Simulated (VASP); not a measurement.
# Hg4Pt: the relaxed cell at several levels, part 2 of 3

Aim: relax Hg4Pt at several levels and hold each cell against experiment. The start is a cell from a database of measured crystal structures.

VASP 6.6.1, plane waves and PAW; the level of theory is named at each step.

Still holding for the runs below: The k-mesh is coarse for a metal.

So far. Step 2 (Relaxation with PBEsol): It ends with forces that vanish by symmetry and a pressure of -0.01 GPa. The volume lies +1.9 % from that of the database's start. The conventional cell has a = 6.240 Å.

## Step 3: Relaxation with LDA

This step: LDA; plane waves and PAW (Hg, Pt) (VASP 6.6.1).

LDA, the lowest rung, knows the local density alone.

Input file INCAR:

```
SYSTEM = Hg4Pt
PREC = Accurate
ENCUT = 520
EDIFF = 1E-06
NELM = 100
ISMEAR = -1
SIGMA = 0.05
LREAL = .FALSE.
ALGO = Normal
GGA = CA
NBANDS = 35
LASPH = .TRUE.
LORBIT = 11
LWAVE = .FALSE.
LCHARG = .FALSE.
KPAR = 2
IBRION = 2
NSW = 60
ISIF = 3
EDIFFG = -0.01
```

Input file POSCAR:

```
Hg4Pt
1.0
   -3.1000500000      3.1000500000      3.1000500000
    3.1000500000     -3.1000500000      3.1000500000
    3.1000500000      3.1000500000     -3.1000500000
Hg Pt
4 1
Direct
    0.5000000000      0.5000000000      0.5000000000
    0.5000000000      0.0000000000      0.0000000000
    0.0000000000      0.0000000000      0.5000000000
    0.0000000000      0.5000000000      0.0000000000
    0.0000000000      0.0000000000      0.0000000000
```

Input file KPOINTS:

```
Automatic mesh
0
Gamma
6 6 6
0 0 0
```

Potentials, in the order of the species: Hg and Pt (PBE family, release 64).

On the command line:

```
$ mpirun -np 2 vasp_std
```

What it wrote:

```text
[banner, memory and clock lines left out]
running    2 mpi-ranks, on    1 nodes
 distrk:  each k-point on    1 cores,    2 groups
 distr:  one band on    1 cores,    1 groups

 POSCAR found type information on POSCAR HgPt
 POSCAR found :  2 types and       5 ions
 [... a notice as in an earlier step ...]

 LDA part: xc-table for (Slater(with rela. corr.)+CA(PZ))
 , standard interpolation
 POSCAR, INCAR and KPOINTS ok, starting setup
 FFT: planning ... GRIDC
 FFT: planning ... GRID_SOFT
 FFT: planning ... GRID
 WAVECAR not read
 entering main loop
       N       E                     dE             d eps       ncg     rms          rms(c)
DAV:   1     0.477292928819E+03    0.47729E+03   -0.29295E+04  1120   0.159E+03
DAV:   2     0.641268844183E+01   -0.47088E+03   -0.45567E+03  1175   0.410E+02
DAV:   3    -0.129316805484E+02   -0.19344E+02   -0.18977E+02  1308   0.848E+01
DAV:   4    -0.131106254919E+02   -0.17894E+00   -0.17875E+00  1188   0.689E+00
DAV:   5    -0.131119735918E+02   -0.13481E-02   -0.13480E-02  1201   0.636E-01    0.142E+01
DAV:   6    -0.122321249520E+02    0.87985E+00   -0.19379E+00  1159   0.117E+01    0.876E+00
DAV:   7    -0.120913695792E+02    0.14076E+00   -0.44200E-01  1161   0.439E+00    0.342E+00
DAV:   8    -0.120834384075E+02    0.79312E-02   -0.69304E-02  1165   0.235E+00    0.526E-01
DAV:   9    -0.120818749249E+02    0.15635E-02   -0.75408E-03  1176   0.567E-01    0.192E-01
DAV:  10    -0.120818045151E+02    0.70410E-04   -0.77393E-04  1155   0.154E-01    0.751E-02
DAV:  11    -0.120817976219E+02    0.68932E-05   -0.72681E-05  1170   0.771E-02    0.234E-02
DAV:  12    -0.120817967104E+02    0.91152E-06   -0.85639E-06  1061   0.213E-02
   1 F= -.12081797E+02 E0= -.12076674E+02  d E =-.120818E+02
 curvature:   0.00 expect dE= 0.000E+00 dE for cont linesearch  0.000E+00
 trial: gam= 0.00000 g(F)=  0.306E-58 g(S)=  0.740E-02 ort = 0.000E+00 (trialstep = 0.100E+01)
 search vector abs. value=  0.740E-02
 bond charge predicted
       N       E                     dE             d eps       ncg     rms          rms(c)
DAV:   1    -0.122340169084E+02   -0.15222E+00   -0.30913E+00  1144   0.148E+01    0.254E+00
DAV:   2    -0.120942501783E+02    0.13977E+00   -0.50585E-01  1147   0.549E+00    0.833E-01
DAV:   3    -0.120837037560E+02    0.10546E-01   -0.54137E-02  1149   0.197E+00    0.761E-01
DAV:   4    -0.120822213807E+02    0.14824E-02   -0.58612E-03  1120   0.453E-01    0.472E-01
DAV:   5    -0.120817088722E+02    0.51251E-03   -0.64422E-04  1126   0.149E-01    0.516E-02
DAV:   6    -0.120817053142E+02    0.35579E-05   -0.96658E-05  1167   0.572E-02    0.109E-02
DAV:   7    -0.120817057876E+02   -0.47337E-06   -0.42137E-06   932   0.136E-02
   2 F= -.12081706E+02 E0= -.12076629E+02  d E =0.909228E-04
 trial-energy change:    0.000091  1 .order    0.000086   -0.007395    0.007567
 step:   0.4942(harm=  0.4942)  dis= 0.00000  next Energy=   -12.083624 (dE=-0.183E-02)
 bond charge predicted
       N       E                     dE             d eps       ncg     rms          rms(c)
DAV:   1    -0.121222710804E+02   -0.40566E-01   -0.79141E-01  1144   0.751E+00    0.132E+00
DAV:   2    -0.120868877560E+02    0.35383E-01   -0.12448E-01  1144   0.276E+00    0.459E-01
DAV:   3    -0.120841403197E+02    0.27474E-02   -0.13177E-02  1141   0.966E-01    0.417E-01
DAV:   4    -0.120837612160E+02    0.37910E-03   -0.14761E-03  1120   0.224E-01    0.261E-01
DAV:   5    -0.120836161045E+02    0.14511E-03   -0.15656E-04  1134   0.823E-02    0.338E-02
DAV:   6    -0.120836154980E+02    0.60655E-06   -0.25647E-05  1161   0.293E-02    0.527E-03
DAV:   7    -0.120836156759E+02   -0.17792E-06   -0.77584E-07   575   0.608E-03
   3 F= -.12083616E+02 E0= -.12078516E+02  d E =-.181897E-02
 curvature:  -0.25 expect dE=-0.485E-07 dE for cont linesearch -0.485E-07
 trial: gam=-0.00513 g(F)=  0.145E-57 g(S)=  0.196E-06 ort = 0.381E-04 (trialstep = 0.899E+00)
 search vector abs. value=  0.105E-09
 reached required accuracy - stopping structural energy minimisation
```

Wall time 30 s (2 MPI ranks of AMD EPYC 9R45, shared host); peak memory 0.42 GiB.

Parts of OUTCAR (step 3):

```text
The static configuration has the point symmetry O_h .

 Found     16 irreducible k-points:

   NELECT =      58.0000    total number of electrons

 E-fermi :   3.2116

 k-point     1 :       0.0000    0.0000    0.0000
  band No.  band energies     occupation
    ...
     25       0.9012      2.00000
     26       0.9012      2.00000
     27       3.0678      1.89332
     28       3.0678      1.89332
     29       3.0678      1.89332
     30       4.1380      0.00000
     31       4.1380      0.00000
     32       4.1380      0.00000
     33       4.9293      0.00000
     34       4.9293      0.00000
    ...

 k-point     2 :       0.1667    0.0000    0.0000
  band No.  band energies     occupation
    ...
     25       0.7564      2.00000
     26       0.7625      2.00000
     27       1.5089      2.00000
     28       2.1389      2.00000
     29       3.2393      0.73002
     30       3.9548      0.00000
     31       4.1367      0.00000
     32       4.4473      0.00000
     33       5.9814      0.00000
     34       6.1087      0.00000
    ...

  Total       -0.0026048     -0.0026048     -0.0026048     -0.0000000     -0.0000000     -0.0000000
  in kB       -0.0352752     -0.0352752     -0.0352752     -0.0000000     -0.0000000     -0.0000000
  external PRESSURE =      -0.0352752 kB  Pullay stress =       0.0000000 kB

  energy-cutoff  :      520.00
  volume of cell :      118.31
      direct lattice vectors                 reciprocal lattice vectors
    -3.092577533  3.092577533  3.092577533     0.000000000  0.161677434  0.161677434
     3.092577533 -3.092577533  3.092577533     0.161677434  0.000000000  0.161677434
     3.092577533  3.092577533 -3.092577533     0.161677434  0.161677434  0.000000000

 POSITION                                       TOTAL-FORCE (eV/Angst)
 -----------------------------------------------------------------------------------
      1.54629      1.54629      1.54629         0.000000      0.000000     -0.000000
     -1.54629      1.54629      1.54629        -0.000000     -0.000000      0.000000
      1.54629      1.54629     -1.54629         0.000000      0.000000     -0.000000
      1.54629     -1.54629      1.54629        -0.000000      0.000000     -0.000000
      0.00000      0.00000     -0.00000         0.000000     -0.000000      0.000000
 -----------------------------------------------------------------------------------
    total drift:                                0.000000     -0.000000      0.000000

  FREE ENERGIE OF THE ION-ELECTRON SYSTEM (eV)
  ---------------------------------------------------
  free  energy   TOTEN  =       -12.0836156759 eV

  energy  without entropy=      -12.0734157046  energy(sigma->0) =      -12.07851569

 total charge
# of ion       s       p       d       tot
------------------------------------------
    1        0.839   0.355   9.331  10.525
    2        0.839   0.355   9.331  10.525
    3        0.839   0.355   9.331  10.525
    4        0.839   0.355   9.331  10.525
    5        0.658   0.615   8.139   9.412
--------------------------------------------------
tot          4.013   2.036  45.464  51.513

[... 8 parts as in an earlier step ...]

[... 5 further parts left out ...]
```

The PAW data sets were made with PBE, though LDA sets exist; this is a small mismatch.

Step by step:

| step | energy less that of the first step (eV) | largest force (eV/Å) | pressure (GPa) | volume (Å³) |
| --- | --- | --- | --- | --- |
| 1 | 0.0000 | 0.0000 | -0.68 | 119.17 |
| 2 | 0.0001 | 0.0000 | 0.71 | 117.43 |
| 3 | -0.0018 | 0.0000 | 0.00 | 118.31 |

| conventional cell, symmetrised | before | after | change |
| --- | --- | --- | --- |
| a (Å) | 6.200 | 6.185 | -0.2 % |
| b (Å) | 6.200 | 6.185 | -0.2 % |
| c (Å) | 6.200 | 6.185 | -0.2 % |
| volume (Å³/atom) | 23.83 | 23.66 | -0.7 % |

The relaxed structure:

```xyz
5
Lattice="-3.0926 3.0926 3.0926 3.0926 -3.0926 3.0926 3.0926 3.0926 -3.0926" Properties=species:S:1:pos:R:3 pbc="T T T"
Hg    1.5463    1.5463    1.5463
Hg   -1.5463    1.5463    1.5463
Hg    1.5463    1.5463   -1.5463
Hg    1.5463   -1.5463    1.5463
Pt    0.0000    0.0000    0.0000
```

Numbers from this step:

* free energy (TOTEN): -12.08 eV
* energy at zero smearing: -12.08 eV
* Fermi energy: 3.212 eV
* pressure: -0.003528 GPa
* SCF cycles over all ionic steps: 26

It ends at 23.66 Å³/atom, -0.7 % from the start, with 0.00 GPa left. The conventional cell has a = 6.185 Å.

## Step 4: Relaxation with PBE

This step: PBE; plane waves and PAW (Hg, Pt) (VASP 6.6.1).

PBE, the usual starting point, adds the gradient of the density.

INCAR: that of step 3 with these lines changed.

```diff
@@ -9,3 +9,3 @@
 ALGO = Normal
-GGA = CA
+GGA = PE
 NBANDS = 35
```

POSCAR is that of step 3.

KPOINTS is that of step 3.

On the command line:

```
$ mpirun -np 2 vasp_std
```

What it wrote:

```text
[banner, memory and clock lines left out]
running    2 mpi-ranks, on    1 nodes
[...]
LDA part: xc-table for (Slater+PW92), standard interpolation
 POSCAR, INCAR and KPOINTS ok, starting setup
[...]
entering main loop
       N       E                     dE             d eps       ncg     rms          rms(c)
DAV:   1     0.482008625446E+03    0.48201E+03   -0.29449E+04  1120   0.159E+03
DAV:   2     0.117441000567E+02   -0.47026E+03   -0.45529E+03  1170   0.411E+02
DAV:   3    -0.749053331442E+01   -0.19235E+02   -0.18942E+02  1300   0.850E+01
DAV:   4    -0.766022334671E+01   -0.16969E+00   -0.16952E+00  1196   0.675E+00
[...]
DAV:  11    -0.710449918289E+01   -0.14760E-04   -0.15620E-04  1147   0.713E-02    0.129E-02
DAV:  12    -0.710449954519E+01   -0.36229E-06   -0.18519E-05  1072   0.306E-02    0.105E-02
DAV:  13    -0.710449958643E+01   -0.41244E-07   -0.31937E-06   828   0.134E-02
   1 F= -.71044996E+01 E0= -.70993650E+01  d E =-.710450E+01
[...]
DAV:  10    -0.722380139029E+01   -0.47777E-05   -0.40438E-06   985   0.975E-03    0.375E-03
DAV:  11    -0.722380156701E+01   -0.17672E-06   -0.29596E-07   649   0.357E-03
   2 F= -.72238016E+01 E0= -.72161766E+01  d E =-.119302E+00
 trial-energy change:   -0.119302  1 .order   -0.187881   -0.735679    0.359917
 step:   0.5800(harm=  0.6715)  dis= 0.00000  next Energy=    -7.304465 (dE=-0.200E+00)
[...]
N       E                     dE             d eps       ncg     rms          rms(c)
DAV:   1    -0.990764801143E+01   -0.26838E+01   -0.51572E+01  1135   0.578E+01    0.105E+01
DAV:   2    -0.756104942548E+01    0.23466E+01   -0.10842E+01  1141   0.226E+01    0.342E+00
DAV:   3    -0.734116640548E+01    0.21988E+00   -0.13488E+00  1138   0.920E+00    0.280E+00
DAV:   4    -0.730911779565E+01    0.32049E-01   -0.14495E-01  1120   0.205E+00    0.177E+00
[...]
DAV:   8    -0.730228547809E+01   -0.33889E-04   -0.32717E-05  1141   0.324E-02    0.753E-03
DAV:   9    -0.730229034916E+01   -0.48711E-05   -0.45943E-06  1075   0.112E-02    0.509E-03
DAV:  10    -0.730229008039E+01    0.26877E-06   -0.10784E-06   701   0.536E-03
   3 F= -.73022901E+01 E0= -.72966190E+01  d E =-.197790E+00
[...]
reached required accuracy - stopping structural energy minimisation
```

Elapsed: 45 s, on 2 MPI ranks; peak memory 0.5 GiB.

OUTCAR, selected parts (step 4):

```text
  Total       -0.0118601     -0.0118601     -0.0118601     -0.0000000      0.0000000      0.0000000
  in kB       -0.1466850     -0.1466850     -0.1466850     -0.0000000      0.0000000      0.0000000
  external PRESSURE =      -0.1466850 kB  Pullay stress =       0.0000000 kB

 POSITION                                       TOTAL-FORCE (eV/Angst)
 -----------------------------------------------------------------------------------
      1.59376      1.59376      1.59376         0.000000     -0.000000      0.000000
     -1.59376      1.59376      1.59376         0.000000     -0.000000     -0.000000
      1.59376      1.59376     -1.59376        -0.000000      0.000000     -0.000000
      1.59376     -1.59376      1.59376        -0.000000      0.000000      0.000000
      0.00000     -0.00000      0.00000        -0.000000     -0.000000     -0.000000
 -----------------------------------------------------------------------------------
    total drift:                                0.000000     -0.000000      0.000000

  FREE ENERGIE OF THE ION-ELECTRON SYSTEM (eV)
  ---------------------------------------------------
  free  energy   TOTEN  =        -7.3022900804 eV

  energy  without entropy=       -7.2909478417  energy(sigma->0) =       -7.29661896

[... 2 parts as in an earlier step ...]

[... 2 further parts left out ...]
[key lines of the parts left out:]
E-fermi :   3.0010
```

After so large a change of volume the plane waves of the start cell no longer fit, so the final stress carries a basis-set error.

The steps of the relaxation:

| step | energy less that of the first step (eV) | largest force (eV/Å) | pressure (GPa) | volume (Å³) |
| --- | --- | --- | --- | --- |
| 1 | 0.0000 | 0.0000 | 6.78 | 119.17 |
| 2 | -0.1193 | 0.0000 | -2.88 | 137.42 |
| 3 | -0.1978 | 0.0000 | -0.01 | 129.54 |

| conventional cell, symmetrised | before | after | change |
| --- | --- | --- | --- |
| a (Å) | 6.200 | 6.375 | +2.8 % |
| b (Å) | 6.200 | 6.375 | +2.8 % |
| c (Å) | 6.200 | 6.375 | +2.8 % |
| volume (Å³/atom) | 23.83 | 25.91 | +8.7 % |

Final coordinates:

```xyz
5
Lattice="-3.1875 3.1875 3.1875 3.1875 -3.1875 3.1875 3.1875 3.1875 -3.1875" Properties=species:S:1:pos:R:3 pbc="T T T"
Hg    1.5938    1.5938    1.5938
Hg   -1.5938    1.5938    1.5938
Hg    1.5938    1.5938   -1.5938
Hg    1.5938   -1.5938    1.5938
Pt    0.0000    0.0000    0.0000
```

It ends at 25.91 Å³/atom, +8.7 % from the start, with -0.01 GPa left. The conventional cell has a = 6.375 Å.

## Step 5: Relaxation with r2SCAN

This step: r2SCAN; plane waves and PAW (Hg, Pt) (VASP 6.6.1).

r2SCAN adds the kinetic-energy density, costs more than a GGA and is run with LASPH.

INCAR: that of step 4 with these lines changed.

```diff
@@ -9,5 +9,5 @@
 ALGO = Normal
-GGA = PE
+METAGGA = R2SCAN
+LASPH = .TRUE.
 NBANDS = 35
-LASPH = .TRUE.
 LORBIT = 11
```

POSCAR is that of step 4.

KPOINTS is that of step 4.

On the command line:

```
$ mpirun -np 2 vasp_std
```

What it wrote:

```text
[banner, memory and clock lines left out]
running    2 mpi-ranks, on    1 nodes
[...]
[... a notice as in an earlier step ...]

 LDA part: xc-table for (None), standard interpolation
 POSCAR, INCAR and KPOINTS ok, starting setup
[...]
entering main loop
       N       E                     dE             d eps       ncg     rms          rms(c)
DAV:   1     0.232715116288E+03    0.23272E+03   -0.29978E+04  1120   0.163E+03
DAV:   2    -0.248935808467E+03   -0.48165E+03   -0.46632E+03  1175   0.418E+02
DAV:   3    -0.268711125861E+03   -0.19775E+02   -0.19421E+02  1300   0.872E+01
DAV:   4    -0.268889711416E+03   -0.17859E+00   -0.17841E+00  1188   0.703E+00
[...]
DAV:  13    -0.249509779939E+03    0.45110E-05   -0.53937E-05  1168   0.568E-02    0.954E-03
DAV:  14    -0.249509778931E+03    0.10083E-05   -0.73652E-06  1188   0.182E-02    0.586E-03
DAV:  15    -0.249509778259E+03    0.67201E-06   -0.12483E-06   609   0.741E-03
   1 F= -.24950978E+03 E0= -.24950472E+03  d E =-.249510E+03
[...]
DAV:   9    -0.249533632251E+03   -0.90292E-05   -0.10464E-05  1134   0.214E-02    0.319E-03
DAV:  10    -0.249533633084E+03   -0.83339E-06   -0.50569E-07   566   0.478E-03
   2 F= -.24953363E+03 E0= -.24952793E+03  d E =-.238548E-01
 trial-energy change:   -0.023855  1 .order   -0.038686   -0.280672    0.203299
 step:   0.5342(harm=  0.5799)  dis= 0.00000  next Energy=  -249.582482 (dE=-0.727E-01)
[...]
N       E                     dE             d eps       ncg     rms          rms(c)
DAV:   1    -0.250739556640E+03   -0.12059E+01   -0.24384E+01  1141   0.407E+01    0.734E+00
DAV:   2    -0.249674004109E+03    0.10656E+01   -0.43201E+00  1147   0.152E+01    0.231E+00
DAV:   3    -0.249597556771E+03    0.76447E-01   -0.47252E-01  1141   0.561E+00    0.217E+00
DAV:   4    -0.249585615561E+03    0.11941E-01   -0.44664E-02  1123   0.123E+00    0.145E+00
[...]
DAV:   8    -0.249581554055E+03   -0.30860E-05   -0.75657E-06  1147   0.196E-02    0.688E-03
DAV:   9    -0.249581552221E+03    0.18344E-05   -0.10582E-06   719   0.690E-03    0.213E-03
DAV:  10    -0.249581552605E+03   -0.38404E-06   -0.17652E-07   560   0.300E-03
   3 F= -.24958155E+03 E0= -.24957633E+03  d E =-.717743E-01
[...]
reached required accuracy - stopping structural energy minimisation
```

Wall time 3.1 min (2 MPI ranks); peak memory 0.53 GiB; 5.5 min of CPU time.

Parts of OUTCAR (step 5):

```text
  Total       -0.0134078     -0.0134078     -0.0134078      0.0000000      0.0000000      0.0000000
  in kB       -0.1718533     -0.1718533     -0.1718533      0.0000000      0.0000000      0.0000000
  external PRESSURE =      -0.1718533 kB  Pullay stress =       0.0000000 kB

 POSITION                                       TOTAL-FORCE (eV/Angst)
 -----------------------------------------------------------------------------------
      1.57490      1.57490      1.57490         0.000000     -0.000000      0.000000
     -1.57490      1.57490      1.57490        -0.000000      0.000000     -0.000000
      1.57490      1.57490     -1.57490        -0.000000      0.000000     -0.000000
      1.57490     -1.57490      1.57490         0.000000      0.000000      0.000000
     -0.00000      0.00000      0.00000         0.000000     -0.000000      0.000000
 -----------------------------------------------------------------------------------
    total drift:                                0.000000     -0.000000      0.000000

  FREE ENERGIE OF THE ION-ELECTRON SYSTEM (eV)
  ---------------------------------------------------
  free  energy   TOTEN  =      -249.5815526050 eV

  energy  without entropy=     -249.5710998932  energy(sigma->0) =     -249.57632625

[... 2 parts as in an earlier step ...]

[... 2 further parts left out ...]
[key lines of the parts left out:]
E-fermi :   3.1588
```

The steps of the relaxation:

| step | energy less that of the first step (eV) | largest force (eV/Å) | pressure (GPa) | volume (Å³) |
| --- | --- | --- | --- | --- |
| 1 | 0.0000 | 0.0000 | 4.19 | 119.17 |
| 2 | -0.0239 | 0.0000 | -2.77 | 130.24 |
| 3 | -0.0718 | 0.0000 | -0.02 | 125.00 |

| conventional cell, symmetrised | before | after | change |
| --- | --- | --- | --- |
| a (Å) | 6.200 | 6.300 | +1.6 % |
| b (Å) | 6.200 | 6.300 | +1.6 % |
| c (Å) | 6.200 | 6.300 | +1.6 % |
| volume (Å³/atom) | 23.83 | 25.00 | +4.9 % |

The relaxed structure:

```cif
data_structure
_symmetry_space_group_name_H-M 'P 1'
_symmetry_Int_Tables_number 1
_cell_length_a 5.4556
_cell_length_b 5.4556
_cell_length_c 5.4556
_cell_angle_alpha 109.471
_cell_angle_beta 109.471
_cell_angle_gamma 109.471
_cell_volume 125.00
loop_
_atom_site_label
_atom_site_type_symbol
_atom_site_fract_x
_atom_site_fract_y
_atom_site_fract_z
_atom_site_occupancy
Hg1 Hg 0.50000 0.50000 0.50000 1
Hg2 Hg 0.50000 0.00000 0.00000 1
Hg3 Hg 0.00000 0.00000 0.50000 1
Hg4 Hg 0.00000 0.50000 0.00000 1
Pt5 Pt 0.00000 0.00000 0.00000 1
```

It ends at 25.00 Å³/atom, +4.9 % from the start, with -0.02 GPa left. The conventional cell has a = 6.300 Å.

(Part 2 of 3 ends here.)

[Lines on the potential files, build, host, timing and source positions are cut from VASP's logs without a mark.]

[Logs are printed without paths, hosts, clocks, repeated set-up lines and the standing remarks that a program may print on its own settings, such as how far it seeks lower states.]

[Hosts, paths, dates, database ids (printed as entryN), source tags and the programs' standing remarks are cut or masked in the printed files.]

[A measured line is paired with the nearest computed mode of its activity, which favours agreement.]

[In band tables of VASP the shares of atoms and orbitals are scaled to a sum of 1 inside the atoms' spheres.]
